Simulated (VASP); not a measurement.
# SnBr2: band edges, masses and strain, part 7 of 11

The runs below take SnBr2 at its given cell and follow the band edges through several levels. The start is a computed cell from the Materials Project.

VASP 6.6.1, plane waves and PAW; the level of theory is named at each step.

So far, least gap on mesh and path (eV): step 3 (bands on a dense mesh, PBEsol) 1.75; step 5 (bands with spin-orbit coupling, PBEsol, spin-orbit coupling) 1.70; step 8 (bands on the mesh of the strain series, PBEsol) 1.75; step 10 (bands of the strained cell, strain hydrostatic -0.5 %, PBEsol) 1.76.

### Step 12. Bands of the strained cell, strain hydrostatic 0.5 %

Level of this step: PBEsol; plane waves and PAW (Sn_d, Br) (VASP).

INCAR

```
SYSTEM = SnBr2
PREC = Accurate
ENCUT = 400
EDIFF = 1E-06
NELM = 100
ISMEAR = 0
SIGMA = 0.02
LREAL = .FALSE.
ALGO = Normal
GGA = PS
NBANDS = 27
LORBIT = 11
LWAVE = .FALSE.
LCHARG = .FALSE.
KPAR = 4
ISIF = 2
```

POSCAR

```
SnBr2
1.0
    4.3514588530      0.0000000000      0.0000000000
   -2.1757294265      3.7684739094      0.0000000000
    0.0000000000      0.0000000000      6.5927045250
Sn Br
1 2
Direct
    0.0000000000      0.0000000000      0.5000000000
    0.6666666670      0.3333333330      0.2537018498
    0.3333333330      0.6666666670      0.7462981502
```

KPOINTS

```
Automatic mesh
0
Gamma
8 8 4
0 0 0
```

KPOINTS_OPT

```
Line mode
16
Line-mode
Reciprocal
  0.00000000   0.00000000   0.00000000 GAMMA
  0.50000000   0.00000000   0.00000000 M

  0.50000000   0.00000000   0.00000000 M
  0.33333333   0.33333333   0.00000000 K

  0.33333333   0.33333333   0.00000000 K
  0.00000000   0.00000000   0.00000000 GAMMA

  0.00000000   0.00000000   0.00000000 GAMMA
  0.00000000   0.00000000   0.50000000 A

  0.00000000   0.00000000   0.50000000 A
  0.50000000   0.00000000   0.50000000 L

  0.50000000   0.00000000   0.50000000 L
  0.33333333   0.33333333   0.50000000 H

  0.33333333   0.33333333   0.50000000 H
  0.00000000   0.00000000   0.50000000 A

  0.50000000   0.00000000   0.50000000 L
  0.50000000   0.00000000   0.00000000 M

  0.33333333   0.33333333   0.00000000 K
  0.33333333   0.33333333   0.50000000 H
```

The projector-augmented-wave data sets are Sn_d and Br (PBE family, release 64).

Run with:

```
$ mpirun -np 4 vasp_std
```

Log:

```text
[... set-up lines as in an earlier step ...]
 entering main loop
       N       E                     dE             d eps       ncg     rms          rms(c)
DAV:   1     0.218480605480E+03    0.21848E+03   -0.10921E+04  1938   0.913E+02
DAV:   2     0.190853377159E+02   -0.19940E+03   -0.18579E+03  2005   0.270E+02
DAV:   3    -0.947248671692E+01   -0.28558E+02   -0.28130E+02  2279   0.979E+01
DAV:   4    -0.104006834830E+02   -0.92820E+00   -0.92659E+00  2310   0.201E+01
[...]
DAV:  10    -0.101425724623E+02   -0.12485E-03   -0.27412E-04  2115   0.794E-02    0.402E-02
DAV:  11    -0.101426170150E+02   -0.44553E-04   -0.87118E-05  2229   0.503E-02    0.100E-02
DAV:  12    -0.101426168379E+02    0.17712E-06   -0.88040E-06  2317   0.163E-02
   1 F= -.10142617E+02 E0= -.10142617E+02  d E =-.289904E-11
 Start KPOINTS_OPT (optional k-point list driver)
k-point batch [1-35\144]
       N       E                     dE             ncg
DAV:   1    -0.149456746757E+04   -0.20549E+05     1941
DAV:   2    -0.839853075520E+04   -0.69040E+04     2019
DAV:   3    -0.939981657979E+04   -0.10013E+04     2310
DAV:   4    -0.943302191227E+04   -0.33205E+02     2352
DAV:   5    -0.943371907229E+04   -0.69716E+00     2653
DAV:   6    -0.943373788182E+04   -0.18810E-01     2391
DAV:   7    -0.943373912163E+04   -0.12398E-02     2929
DAV:   8    -0.943373912719E+04   -0.55636E-05     2048
DAV:   9    -0.943373912742E+04   -0.22505E-06     1721
[...]
k-point batch [141-144\144]
       N       E                     dE             ncg
DAV:   1     0.209898155119E+05   -0.31879E+04      222
DAV:   2     0.201979134706E+05   -0.79190E+03      248
DAV:   3     0.200892799290E+05   -0.10863E+03      261
DAV:   4     0.200858199357E+05   -0.34600E+01      237
DAV:   5     0.200857465763E+05   -0.73359E-01      280
DAV:   6     0.200857435295E+05   -0.30468E-02      256
DAV:   7     0.200857432904E+05   -0.23907E-03      344
DAV:   8     0.200857432896E+05   -0.75335E-06      248
```

Wall time 23 s (4 MPI ranks of Intel Xeon 6975P-C (Granite Rapids), shared host); peak memory 0.97 GiB.

From OUTCAR (step 12):

```text
  Total       -0.3824892     -0.3824892     -0.1129596      0.0000000     -0.0000000      0.0000000
  in kB       -5.6684682     -5.6684682     -1.6740557      0.0000000     -0.0000000      0.0000000
  external PRESSURE =      -4.3369974 kB  Pullay stress =       0.0000000 kB

 POSITION                                       TOTAL-FORCE (eV/Angst)
 -----------------------------------------------------------------------------------
      0.00000      0.00000      3.29635         0.000000      0.000000      0.000000
      2.17573      1.25616      1.67258        -0.000000     -0.000000      0.000067
     -0.00000      2.51232      4.92012         0.000000      0.000000     -0.000067
 -----------------------------------------------------------------------------------
    total drift:                               -0.000000     -0.000000      0.000000

  FREE ENERGIE OF THE ION-ELECTRON SYSTEM (eV)
  ---------------------------------------------------
  free  energy   TOTEN  =       -10.1426168379 eV

  energy  without entropy=      -10.1426168379  energy(sigma->0) =      -10.14261684

[... 2 parts as in an earlier step ...]

[... 1 further part left out ...]
[key lines of the parts left out:]
E-fermi :   1.1581
```

The electronic bands at the labelled points (eV, zero at the valence-band top; v1 is the highest filled band, c1 the lowest empty one):

| point | v4 | v3 | v2 | v1 | c1 | c2 | c3 | c4 |
| --- | --- | --- | --- | --- | --- | --- | --- | --- |
| Γ | -1.82 | -1.82 | -1.37 | -1.18 | 1.95 | 3.45 | 3.45 | 6.54 |
| 0.47 of the way | -2.45 | -1.63 | -1.47 | -0.30 | 2.57 | 3.46 | 3.80 | 6.50 |
| M | -2.75 | -1.84 | -1.66 | -0.50 | 2.72 | 4.05 | 4.68 | 5.64 |
| 0.53 of the way | -2.75 | -2.00 | -1.89 | -0.36 | 3.41 | 4.12 | 4.58 | 6.06 |
| K | -2.92 | -2.04 | -2.04 | -0.31 | 4.15 | 4.15 | 4.38 | 6.67 |
| 0.47 of the way | -2.18 | -2.07 | -1.52 | -0.23 | 3.22 | 3.31 | 4.10 | 6.52 |
| Γ | -1.82 | -1.82 | -1.37 | -1.18 | 1.95 | 3.45 | 3.45 | 6.54 |
| 0.47 of the way | -1.87 | -1.77 | -1.77 | -0.67 | 1.86 | 3.40 | 3.40 | 6.84 |
| A | -1.95 | -1.74 | -1.74 | -0.35 | 1.74 | 3.34 | 3.34 | 7.55 |
| 0.47 of the way | -2.15 | -1.97 | -1.75 | -0.36 | 2.68 | 3.78 | 3.83 | 6.58 |
| L | -2.35 | -1.85 | -1.77 | -0.63 | 2.93 | 4.22 | 4.28 | 6.23 |
| 0.47 of the way | -2.71 | -1.71 | -1.61 | -0.31 | 3.25 | 3.94 | 4.23 | 6.67 |
| H | -3.13 | -1.57 | -1.57 | 0.00 | 3.61 | 3.61 | 4.27 | 7.73 |
| 0.47 of the way | -2.35 | -1.78 | -1.76 | -0.27 | 3.07 | 3.68 | 4.12 | 6.61 |
| A | -1.95 | -1.74 | -1.74 | -0.35 | 1.74 | 3.34 | 3.34 | 7.55 |
| jump to L | -2.35 | -1.85 | -1.77 | -0.63 | 2.93 | 4.22 | 4.28 | 6.23 |
| 0.47 of the way | -2.57 | -1.76 | -1.71 | -0.62 | 2.85 | 4.17 | 4.42 | 5.96 |
| M | -2.75 | -1.84 | -1.66 | -0.50 | 2.72 | 4.05 | 4.68 | 5.64 |
| jump to K | -2.92 | -2.04 | -2.04 | -0.31 | 4.15 | 4.15 | 4.38 | 6.67 |
| 0.53 of the way | -3.04 | -1.77 | -1.77 | -0.14 | 3.84 | 3.84 | 4.32 | 7.05 |
| H | -3.13 | -1.57 | -1.57 | 0.00 | 3.61 | 3.61 | 4.27 | 7.73 |

Of the projections kept (Sn, Br), the largest for each band there; the rest of the weight can lie on other orbitals:

```
point       v4       v3       v2       v1       c1       c2       c3       c4
    Γ  Br 0.97  Br 0.97  Br 0.95  Br 0.68  Sn 0.79  Sn 0.80  Sn 0.80  Br 0.55
    M  Br 0.87  Br 0.96  Br 0.97  Br 0.67  Sn 0.67  Sn 0.68  Sn 0.53  Br 0.63
    K  Br 0.81  Br 0.98  Br 0.98  Br 0.68  Sn 0.53  Sn 0.53  Sn 0.61  Br 0.76
    Γ  Br 0.97  Br 0.97  Br 0.95  Br 0.68  Sn 0.79  Sn 0.80  Sn 0.80  Br 0.55
    A  Br 0.91  Br 0.97  Br 0.97  Br 0.72  Sn 0.82  Sn 0.81  Sn 0.81  Br 0.59
    L  Br 0.85  Br 0.97  Br 0.96  Br 0.68  Sn 0.55  Sn 0.63  Sn 0.65  Br 0.59
```

Between step 8 and this run (strain hydrostatic 0.5 %) the value for the least gap on mesh and path moves from 1.75 eV to 1.74 eV.

### Step 13. Strained cell, atoms relaxed, strain along x -0.5 %

INCAR: that of step 12 with these lines changed.

```diff
@@ -10,3 +10,3 @@
 GGA = PS
-NBANDS = 27
+NBANDS = 20
 LORBIT = 11
@@ -15,2 +15,5 @@
 KPAR = 4
+IBRION = 2
+NSW = 30
 ISIF = 2
+EDIFFG = -0.003
```

POSCAR

```
SnBr2
1.0
    4.3081607550      0.0000000000      0.0000000000
   -2.1540803775      3.7497252830      0.0000000000
    0.0000000000      0.0000000000      6.5599050000
Sn Br
1 2
Direct
    0.0000000000      0.0000000000      0.5000000000
    0.6666666670      0.3333333330      0.2505099440
    0.3333333330      0.6666666670      0.7494900560
```

KPOINTS is that of step 12.

Run with:

```
$ mpirun -np 4 vasp_std
```

Log:

```text
[... set-up lines as in an earlier step ...]
 entering main loop
       N       E                     dE             d eps       ncg     rms          rms(c)
DAV:   1     0.216851968908E+03    0.21685E+03   -0.11631E+04  3136   0.125E+03
DAV:   2     0.151374739911E+02   -0.20171E+03   -0.19413E+03  3556   0.321E+02
DAV:   3    -0.959912238635E+01   -0.24737E+02   -0.24449E+02  3772   0.114E+02
DAV:   4    -0.103927773479E+02   -0.79365E+00   -0.79219E+00  3616   0.242E+01
[...]
DAV:  11    -0.101465728853E+02   -0.37542E-04   -0.70724E-05  3604   0.564E-02    0.627E-03
DAV:  12    -0.101465744713E+02   -0.15860E-05   -0.85312E-06  3728   0.185E-02    0.348E-03
DAV:  13    -0.101465747933E+02   -0.32200E-06   -0.58501E-07  2564   0.451E-03
   1 F= -.10146575E+02 E0= -.10146575E+02  d E =-.101466E+02
[... from here on, the cycles between the ionic steps are left out ...]
   2 F= -.10146642E+02 E0= -.10146642E+02  d E =-.671174E-04
   3 F= -.10146764E+02 E0= -.10146764E+02  d E =-.188866E-03
   4 F= -.10146660E+02 E0= -.10146660E+02  d E =-.855797E-04
   5 F= -.10146781E+02 E0= -.10146781E+02  d E =-.206222E-03
   6 F= -.10146781E+02 E0= -.10146781E+02  d E =-.206372E-03
   7 F= -.10146783E+02 E0= -.10146783E+02  d E =-.166542E-05
 trial-energy change:   -0.000002  1 .order   -0.000001   -0.000002   -0.000001
 step:   4.5644(harm=  4.5644)  dis= 0.00066  next Energy=   -10.146783 (dE=-0.221E-05)
 reached required accuracy - stopping structural energy minimisation
```

Run time: 33 s. Hardware: 4 MPI ranks; peak memory 1.1 GiB; 2.1 min of CPU time.

Parts of OUTCAR (step 13):

```text
  Total       -0.1822474     -0.2525472     -0.0858403      0.0000000     -0.0107989      0.0000000
  in kB       -2.7553902     -3.8182485     -1.2978153      0.0000000     -0.1632681      0.0000000
  external PRESSURE =      -2.6238180 kB  Pullay stress =       0.0000000 kB

 POSITION                                       TOTAL-FORCE (eV/Angst)
 -----------------------------------------------------------------------------------
      2.15408      3.74973      3.27995         0.000000      0.000000      0.000000
      2.15408      1.25341      1.63669         0.000000      0.001716      0.000641
     -0.00000      2.49632      4.92321        -0.000000     -0.001716     -0.000641
 -----------------------------------------------------------------------------------
    total drift:                               -0.000000      0.000000      0.000000

  FREE ENERGIE OF THE ION-ELECTRON SYSTEM (eV)
  ---------------------------------------------------
  free  energy   TOTEN  =       -10.1467828309 eV

  energy  without entropy=      -10.1467828309  energy(sigma->0) =      -10.14678283

[... 1 part as in an earlier step ...]

[... 3 further parts left out ...]
[key lines of the parts left out:]
E-fermi :   1.3519
```

The run keeps the 4 symmetry operations of its start, so it cannot find a distortion of lower symmetry.

The steps of the relaxation:

```
step  energy less that of the first step (eV)  largest force (eV/Å)
   1                                   0.0000                0.0275
   2                                  -0.0001                0.0226
   3                                  -0.0002                0.0087
   4                                  -0.0001                0.0213
   5                                  -0.0002                0.0032
   6                                  -0.0002                0.0032
   7                                  -0.0002                0.0018
```

Final coordinates:

```cif
data_structure
_symmetry_space_group_name_H-M 'P 1'
_symmetry_Int_Tables_number 1
_cell_length_a 4.3082
_cell_length_b 4.3244
_cell_length_c 6.5599
_cell_angle_alpha 90.000
_cell_angle_beta 90.000
_cell_angle_gamma 119.876
_cell_volume 105.97
loop_
_atom_site_label
_atom_site_type_symbol
_atom_site_fract_x
_atom_site_fract_y
_atom_site_fract_z
_atom_site_occupancy
Sn1 Sn 0.00000 0.00000 0.50000 1
Br2 Br 0.66713 0.33427 0.24950 1
Br3 Br 0.33287 0.66573 0.75050 1
```

First to last step the energy falls by 0.000 eV; the largest move, 0.007 Å, is that of Br3 and 1 other atom alike.

### Step 14. Bands of the strained cell, strain along x -0.5 %

INCAR: that of step 13 with these lines changed.

```diff
@@ -10,3 +10,3 @@
 GGA = PS
-NBANDS = 20
+NBANDS = 27
 LORBIT = 11
@@ -15,5 +15,2 @@
 KPAR = 4
-IBRION = 2
-NSW = 30
 ISIF = 2
-EDIFFG = -0.003
```

POSCAR

```
SnBr2
1.0
    4.3081607550      0.0000000000      0.0000000000
   -2.1540803775      3.7497252830      0.0000000000
    0.0000000000      0.0000000000      6.5599050000
Sn Br
1 2
Direct
    0.0000000000      0.0000000000      0.5000000000
    0.6671334489      0.3342668968      0.2494993101
    0.3328665511      0.6657331032      0.7505006899
```

KPOINTS is that of step 13.

KPOINTS_OPT

```
Line mode
16
Line-mode
Reciprocal
  0.00000000   0.00000000   0.00000000 GAMMA
 -0.66500417   0.33250208   0.00000000 X

 -0.66500417   0.33250208   0.00000000 X
 -0.50000000   0.00000000   0.00000000 S

 -0.50000000   0.00000000   0.00000000 S
 -0.50000000   0.00000000   0.50000000 R

 -0.50000000   0.00000000   0.50000000 R
 -0.66500417   0.33250208   0.50000000 A

 -0.66500417   0.33250208   0.50000000 A
  0.00000000   0.00000000   0.50000000 Z

  0.00000000   0.00000000   0.50000000 Z
  0.00000000   0.00000000   0.00000000 GAMMA

  0.00000000   0.00000000   0.00000000 GAMMA
  0.00000000  -0.50000000   0.00000000 Y

  0.00000000  -0.50000000   0.00000000 Y
 -0.33499583  -0.33250208   0.00000000 X1

 -0.33499583  -0.33250208   0.00000000 X1
 -0.33499583  -0.33250208   0.50000000 A1

 -0.33499583  -0.33250208   0.50000000 A1
  0.00000000  -0.50000000   0.50000000 T

  0.00000000  -0.50000000   0.50000000 T
  0.00000000  -0.50000000   0.00000000 Y

  0.00000000   0.00000000   0.50000000 Z
  0.00000000  -0.50000000   0.50000000 T
```

Run with:

```
$ mpirun -np 4 vasp_std
```

Log:

```text
[... set-up lines as in an earlier step ...]
 entering main loop
       N       E                     dE             d eps       ncg     rms          rms(c)
DAV:   1     0.220796097223E+03    0.22080E+03   -0.10827E+04  4387   0.924E+02
DAV:   2     0.196666681984E+02   -0.20113E+03   -0.18634E+03  4505   0.280E+02
DAV:   3    -0.943927720455E+01   -0.29106E+02   -0.28704E+02  5079   0.983E+01
DAV:   4    -0.103952540516E+02   -0.95598E+00   -0.95469E+00  5145   0.204E+01
[...]
DAV:  10    -0.101467427641E+02   -0.11628E-03   -0.26507E-04  4803   0.792E-02    0.399E-02
DAV:  11    -0.101467824722E+02   -0.39708E-04   -0.82600E-05  4978   0.496E-02    0.107E-02
DAV:  12    -0.101467821236E+02    0.34868E-06   -0.86308E-06  5232   0.163E-02
   1 F= -.10146782E+02 E0= -.10146782E+02  d E =-.662996E-19
 Start KPOINTS_OPT (optional k-point list driver)
k-point batch [1-78\192]
       N       E                     dE             ncg
DAV:   1    -0.276116610557E+04   -0.52012E+05     4395
DAV:   2    -0.183933384936E+05   -0.15632E+05     4528
DAV:   3    -0.206660140107E+05   -0.22727E+04     5171
DAV:   4    -0.207428005545E+05   -0.76787E+02     5088
DAV:   5    -0.207443979622E+05   -0.15974E+01     5961
DAV:   6    -0.207444433107E+05   -0.45349E-01     5303
DAV:   7    -0.207444466296E+05   -0.33189E-02     6594
DAV:   8    -0.207444466423E+05   -0.12665E-04     4574
DAV:   9    -0.207444466426E+05   -0.35348E-06     3970
[...]
k-point batch [157-192\192]
       N       E                     dE             ncg
DAV:   1     0.303786481967E+05   -0.23677E+05     2027
DAV:   2     0.232061814058E+05   -0.71725E+04     2102
DAV:   3     0.221763020316E+05   -0.10299E+04     2379
DAV:   4     0.221418997145E+05   -0.34402E+02     2333
DAV:   5     0.221411883535E+05   -0.71136E+00     2588
DAV:   6     0.221411648081E+05   -0.23545E-01     2446
DAV:   7     0.221411630853E+05   -0.17228E-02     3060
DAV:   8     0.221411630784E+05   -0.69276E-05     2118
DAV:   9     0.221411630783E+05   -0.14731E-06     1815
```

Run time: 34 s. Hardware: 4 MPI ranks; peak memory 1.3 GiB; 2.2 min of CPU time.

Parts of OUTCAR (step 14):

```text
  Total       -0.1826079     -0.2512195     -0.0853355      0.0000000     -0.0098446      0.0000000
  in kB       -2.7608393     -3.7981752     -1.2901838      0.0000000     -0.1488397      0.0000000
  external PRESSURE =      -2.6163994 kB  Pullay stress =       0.0000000 kB

 POSITION                                       TOTAL-FORCE (eV/Angst)
 -----------------------------------------------------------------------------------
      0.00000      0.00000      3.27995         0.000000      0.000000      0.000000
      2.15408      1.25341      1.63669        -0.000000      0.002172      0.001384
     -0.00000      2.49632      4.92321         0.000000     -0.002172     -0.001384
 -----------------------------------------------------------------------------------
    total drift:                               -0.000000     -0.000000      0.000000

  FREE ENERGIE OF THE ION-ELECTRON SYSTEM (eV)
  ---------------------------------------------------
  free  energy   TOTEN  =       -10.1467821236 eV

  energy  without entropy=      -10.1467821236  energy(sigma->0) =      -10.14678212

[... 1 part as in an earlier step ...]

[... 2 further parts left out ...]
[key lines of the parts left out:]
E-fermi :   1.3564
```

Electronic bands along the path, in eV, zero at the valence-band top; v1 is the highest filled band, c1 the lowest empty one:

| point | v4 | v3 | v2 | v1 | c1 | c2 | c3 | c4 |
| --- | --- | --- | --- | --- | --- | --- | --- | --- |
| Γ | -1.83 | -1.82 | -1.42 | -1.17 | 1.99 | 3.48 | 3.49 | 6.65 |
| 0.47 of the way | -2.08 | -2.03 | -1.51 | -0.22 | 3.07 | 3.17 | 3.99 | 6.56 |
| X | -2.96 | -2.13 | -2.12 | -0.35 | 4.12 | 4.13 | 4.43 | 6.70 |
| 0.47 of the way | -2.81 | -2.05 | -1.96 | -0.38 | 3.39 | 4.09 | 4.58 | 6.01 |
| S | -2.84 | -1.92 | -1.68 | -0.50 | 2.70 | 4.01 | 4.67 | 5.56 |
| 0.53 of the way | -2.64 | -1.79 | -1.76 | -0.65 | 2.84 | 4.15 | 4.37 | 5.89 |
| R | -2.40 | -1.89 | -1.82 | -0.66 | 2.92 | 4.15 | 4.27 | 6.17 |
| 0.47 of the way | -2.76 | -1.74 | -1.64 | -0.33 | 3.22 | 3.90 | 4.20 | 6.64 |
| A | -3.20 | -1.60 | -1.59 | 0.00 | 3.52 | 3.54 | 4.30 | 7.71 |
| 0.53 of the way | -2.27 | -1.89 | -1.80 | -0.28 | 2.95 | 3.62 | 4.05 | 6.59 |
| Z | -1.94 | -1.73 | -1.72 | -0.28 | 1.76 | 3.36 | 3.38 | 7.45 |
| 0.47 of the way | -1.92 | -1.76 | -1.75 | -0.56 | 1.87 | 3.41 | 3.43 | 7.00 |
| Γ | -1.83 | -1.82 | -1.42 | -1.17 | 1.99 | 3.48 | 3.49 | 6.65 |
| 0.47 of the way | -2.44 | -1.62 | -1.51 | -0.28 | 2.61 | 3.45 | 3.82 | 6.46 |
| Y | -2.83 | -1.91 | -1.66 | -0.48 | 2.72 | 4.03 | 4.66 | 5.55 |
| 0.47 of the way | -2.83 | -1.99 | -1.94 | -0.38 | 3.29 | 4.09 | 4.59 | 5.92 |
| X1 | -2.96 | -2.13 | -2.12 | -0.35 | 4.12 | 4.13 | 4.43 | 6.70 |
| 0.47 of the way | -3.07 | -1.87 | -1.87 | -0.19 | 3.84 | 3.86 | 4.37 | 6.99 |
| A1 | -3.20 | -1.60 | -1.59 | 0.00 | 3.52 | 3.54 | 4.30 | 7.71 |
| 0.47 of the way | -2.84 | -1.71 | -1.62 | -0.24 | 3.31 | 3.82 | 4.22 | 6.79 |
| T | -2.41 | -1.87 | -1.82 | -0.65 | 2.95 | 4.16 | 4.28 | 6.16 |
| 0.53 of the way | -2.70 | -1.77 | -1.75 | -0.61 | 2.84 | 4.14 | 4.42 | 5.82 |
| Y | -2.83 | -1.91 | -1.66 | -0.48 | 2.72 | 4.03 | 4.66 | 5.55 |
| jump to Z | -1.94 | -1.73 | -1.72 | -0.28 | 1.76 | 3.36 | 3.38 | 7.45 |
| 0.53 of the way | -2.26 | -1.99 | -1.78 | -0.39 | 2.82 | 3.92 | 3.95 | 6.45 |
| T | -2.41 | -1.87 | -1.82 | -0.65 | 2.95 | 4.16 | 4.28 | 6.16 |

Of the projections kept (Sn, Br), the largest for each band there; the rest of the weight can lie on other orbitals:

```
point       v4       v3       v2       v1       c1       c2       c3       c4
    Γ  Br 0.97  Br 0.97  Br 0.95  Br 0.68  Sn 0.77  Sn 0.80  Sn 0.81  Br 0.55
    X  Br 0.81  Br 0.97  Br 0.97  Br 0.68  Sn 0.52  Sn 0.52  Sn 0.61  Br 0.77
    S  Br 0.87  Br 0.96  Br 0.97  Br 0.67  Sn 0.66  Sn 0.68  Sn 0.53  Br 0.62
    R  Br 0.85  Br 0.97  Br 0.95  Br 0.67  Sn 0.54  Sn 0.64  Sn 0.65  Br 0.58
    A  Br 0.82  Br 0.98  Br 0.98  Br 0.70  Sn 0.60  Sn 0.60  Sn 0.63  Br 0.84
    Z  Br 0.91  Br 0.97  Br 0.97  Br 0.72  Sn 0.81  Sn 0.82  Sn 0.82  Br 0.61
```

For the least gap on mesh and path, step 8 gave 1.75 eV; this run, with strain along x -0.5 %, gives 1.76 eV.

(Continued in part 8 of 11.)

[Lines on the potential files, build, host, timing and source positions are cut from VASP's logs without a mark.]

[Logs are printed without paths, hosts, clocks, repeated set-up lines and the standing remarks that a program may print on its own settings, such as how far it seeks lower states.]

[Hosts, paths, dates, database ids (printed as entryN), source tags and the programs' standing remarks are cut or masked in the printed files.]

[In band tables of VASP the shares of atoms and orbitals are scaled to a sum of 1 inside the atoms' spheres.]
